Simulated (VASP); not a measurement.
# NaSiO3 in VASP: notebook, part 2 of 2

VASP 6.6.1.

### 5 Single point, PBEsol+D3(BJ)

Input file INCAR:

```
PREC = Accurate
ENCUT = 520
EDIFF = 1E-7
ISMEAR = 1
SIGMA = 0.05
LREAL = F
LASPH = T
NELM = 60
ALGO = Normal
ISIF = 2
LWAVE = F
LCHARG = T
GGA = PS
IVDW = 12
LELF = T
LVHAR = T
NBANDS = 22
```

Input file KPOINTS:

```
Automatic mesh
0
Gamma
  10 10 10
```

Input file POSCAR:

```
NaSiO3
1.0
    3.5612510000      0.0178062550      0.0000000000
    0.0178062550      3.5612510000      0.0000000000
    0.0000000000      0.0000000000      3.5612510000
Na Si O
1 1 3
Direct
    0.0000000000      0.0000000000      0.0000000000
    0.5000000000      0.5000000000      0.5000000000
    0.5000000000      0.5000000000      0.0000000000
    0.5000000000      0.0000000000      0.5000000000
    0.0000000000      0.5000000000      0.5000000000
```

Started as:

```bash
$ cat potpaw_PBE.64/Na_pv/POTCAR potpaw_PBE.64/Si/POTCAR potpaw_PBE.64/O/POTCAR > POTCAR
$ mpirun -np 1 vasp_std > vasp.out
```

Run time: 79 s. Hardware: 1 thread of Intel Xeon Platinum 8559C (Emerald Rapids), shared host; peak memory 0.28 GiB.

The run converged. Its results:

```yaml
Free_energy: -33.9298 eV
Pressure: -8.2 GPa
Band_gap_on_the_k_mesh: zero (an odd number of electrons rules out a gap without spin polarisation)
Dispersion_energy_per_atom: -0.185 eV
```

Stress tensor (GPa, compression positive):
```
-8.24 -1.14  0.00
-1.14 -8.24  0.00
 0.00  0.00 -8.24
```

Levels at points of the mesh, in eV from the Fermi level:
| k point | band 11 | band 12 | band 13 | band 14 | band 15 | band 16 | band 17 | band 18 | band 19 | band 20 |
| --- | --- | --- | --- | --- | --- | --- | --- | --- | --- | --- |
| (0.00, 0.00, 0.00) | -0.94 | -0.91 | -0.73 | -0.70 | -0.66 | 4.66 | 7.28 | 12.25 | 12.25 | 12.29 |
| (0.50, 0.00, 0.00) | -2.10 | -2.10 | -1.54 | -0.81 | -0.81 | 8.31 | 10.71 | 10.96 | 13.15 | 13.22 |
| (0.50, 0.50, 0.00) | -2.18 | -2.17 | -2.12 | -2.07 | 0.53 | 11.22 | 11.29 | 11.38 | 12.05 | 13.56 |
| (0.00, 0.00, 0.50) | -2.11 | -2.10 | -1.54 | -0.88 | -0.74 | 8.31 | 10.71 | 10.95 | 13.15 | 13.23 |
| (0.50, 0.00, 0.50) | -2.18 | -2.18 | -2.10 | -2.10 | 0.53 | 11.29 | 11.30 | 11.30 | 12.05 | 13.63 |
| (0.50, 0.50, 0.50) | -2.66 | -2.66 | 0.56 | 0.56 | 0.56 | 9.53 | 9.55 | 9.64 | 9.72 | 14.47 |

Caveat: the cell stands under tension; the PAW data sets were made with another functional, which shifts forces and pressure a little; an odd number of electrons without spin polarisation forces a metal; a magnetic or distorted state may lie lower.

### 6 Single point, PBEsol+D3(BJ)

Input file INCAR:

```
ALGO = Normal
EDIFF = 1E-6
ENCUT = 520
GGA = PS
ISIF = 2
ISMEAR = 1
IVDW = 12
LASPH = True
LCHARG = True
LELF = True
LREAL = False
LVHAR = True
LWAVE = False
NBANDS = 22
NELM = 100
PREC = Accurate
SIGMA = 0.05
```

Input file KPOINTS:

```
k-points
0
Gamma
  10 10 10
```

Changes to POSCAR since step 5:

```diff
@@ -2,4 +2,4 @@
 1.0
-    3.5612510000      0.0178062550      0.0000000000
-    0.0178062550      3.5612510000      0.0000000000
+    3.5612510000      0.0356125100      0.0000000000
+    0.0356125100      3.5612510000      0.0000000000
     0.0000000000      0.0000000000      3.5612510000
```

Potentials or basis: VASP PAW PBE potentials, release 64 (Na_pv, Si, O).

Started as:

```bash
$ cat potpaw_PBE.64/Na_pv/POTCAR potpaw_PBE.64/Si/POTCAR potpaw_PBE.64/O/POTCAR > POTCAR
$ mpirun -np 1 vasp_std > vasp.out
```

OUTCAR:

```text
EDIFF = 1E-6
   ENCUT = 520
   GGA = PS
   ISIF = 2
   ISMEAR = 1
   IVDW = 12
   LASPH = True
   LREAL = False
   NELM = 100
   PREC = Accurate
 IVDW          = 12

 ion  position               nearest neighbor table
   1  0.000  0.000  0.000-
   2  0.500  0.500  0.500-   3 1.78   3 1.78   5 1.78   4 1.78   4 1.78   5 1.78
   3  0.500  0.500  0.000-   2 1.78   2 1.78
   4  0.500  0.000  0.500-   2 1.78   2 1.78
[... 809 lines left out ...]
  Direction    XX          YY          ZZ          XY          YZ          ZX
  --------------------------------------------------------------------------------------
  -------------------------------------------------------------------------------------
  Total      -2.31001    -2.31001    -2.31509    -0.64596     0.00000     0.00000
  in kB     -81.95224   -81.95224   -82.13243   -22.91677     0.00000     0.00000
  external pressure =      -82.01 kB  Pullay stress =        0.00 kB

 VOLUME and BASIS-vectors are now :
 -----------------------------------------------------------------------------
  energy-cutoff  :      520.00
  volume of cell :       45.16
      direct lattice vectors                 reciprocal lattice vectors
     3.561251000  0.035612510  0.000000000     0.280828285 -0.002808283  0.000000000
     0.035612510  3.561251000  0.000000000    -0.002808283  0.280828285  0.000000000
     0.000000000  0.000000000  3.561251000     0.000000000  0.000000000  0.280800202

 POSITION                                       TOTAL-FORCE (eV/Angst)
 -----------------------------------------------------------------------------------
      0.00000      0.00000      0.00000        -0.000000      0.000000      0.000000
      1.79843      1.79843      1.78063        -0.000000      0.000000      0.000000
      1.79843      1.79843      0.00000         0.000000      0.000000      0.000000
      1.78063      0.01781      1.78063         0.000000      0.000000      0.000000
      0.01781      1.78063      1.78063         0.000000      0.000000      0.000000
 -----------------------------------------------------------------------------------
    total drift:                                0.000000      0.000000      0.000000

  FREE ENERGIE OF THE ION-ELECTRON SYSTEM (eV)
  ---------------------------------------------------
  free  energy   TOTEN  =       -33.9251293103 eV

  energy  without entropy=      -33.9245784167  energy(sigma->0) =      -33.92494568
```

stdout:

```text
POSCAR found type information on POSCAR NaSiO
 POSCAR found :  3 types and       5 ions
 scaLAPACK will be used
 -----------------------------------------------------------------------------
|                                                                             |
|                                                                             |
|     You enforced a specific xc type in the INCAR file but a different       |
|     I HOPE YOU KNOW WHAT YOU ARE DOING!                                     |
|                                                                             |
 -----------------------------------------------------------------------------

 LDA part: xc-table for (Slater+PW92), standard interpolation
 POSCAR, INCAR and KPOINTS ok, starting setup
 FFT: planning ... GRIDC
 FFT: planning ... GRID_SOFT
 FFT: planning ... GRID
 WAVECAR not read
 entering main loop
```

Run time: 68 s. Hardware: 1 thread of Intel Xeon Platinum 8559C (Emerald Rapids), shared host; peak memory 0.28 GiB.

What came out:

| Property | Result |
| --- | --- |
| Free energy | -33.9251 eV |
| Pressure | -8.2 GPa |
| Band gap on the k mesh | zero (an odd number of electrons rules out a gap without spin polarisation) |
| Dispersion energy per atom | -0.185 eV |

Stress tensor (GPa, compression positive):
```
-8.20 -2.29  0.00
-2.29 -8.20  0.00
 0.00  0.00 -8.21
```

Levels at points of the mesh, in eV from the Fermi level:
```csv
k point,band 13,band 14,band 15,band 16,band 17,band 18
"(0.00, 0.00, 0.00)",-0.75,-0.70,-0.61,4.66,7.27,12.18
"(0.50, 0.00, 0.00)",-1.54,-0.81,-0.81,8.31,10.71,10.96
"(0.50, 0.50, 0.00)",-2.14,-2.05,0.53,11.14,11.28,11.46
"(0.00, 0.00, 0.50)",-1.54,-0.95,-0.67,8.31,10.71,10.93
"(0.50, 0.00, 0.50)",-2.10,-2.10,0.53,11.28,11.29,11.30
"(0.50, 0.50, 0.50)",0.55,0.56,0.56,9.47,9.51,9.66
```

Caveat: the cell stands under tension; the PAW data sets were made with another functional, which shifts forces and pressure a little; an odd number of electrons without spin polarisation forces a metal; a magnetic or distorted state may lie lower.

### 7 Overview

```tsv
cell	gap on the mesh (eV)	pressure (GPa)
a = 3.561 Å, 5 atoms	none	-8.2
a = 3.561 Å, angles 90.0, 90.0, 91.1°, 5 atoms	none	-8.2
a = 3.561 Å, angles 90.0, 90.0, 90.6°, 5 atoms	none	-8.2
a = 3.561 Å, angles 90.0, 90.0, 89.4°, 5 atoms	none	-8.2
a = 3.561 Å, angles 90.0, 90.0, 88.9°, 5 atoms	none	-8.2
```

Alike in all rows: task single point; level PBEsol+D3(BJ); potentials or basis VASP PAW PBE potentials, release 64 (Na_pv, Si, O); no spin polarisation; k mesh 10 × 10 × 10; cutoff (eV) 520; smearing methfessel-paxton 0.05 eV.

Caveats: the cell stands under tension; the PAW data sets were made with another functional, which shifts forces and pressure a little; an odd number of electrons without spin polarisation forces a metal; a magnetic or distorted state may lie lower.

Absolute energies hang on the potentials; compare differences alone.
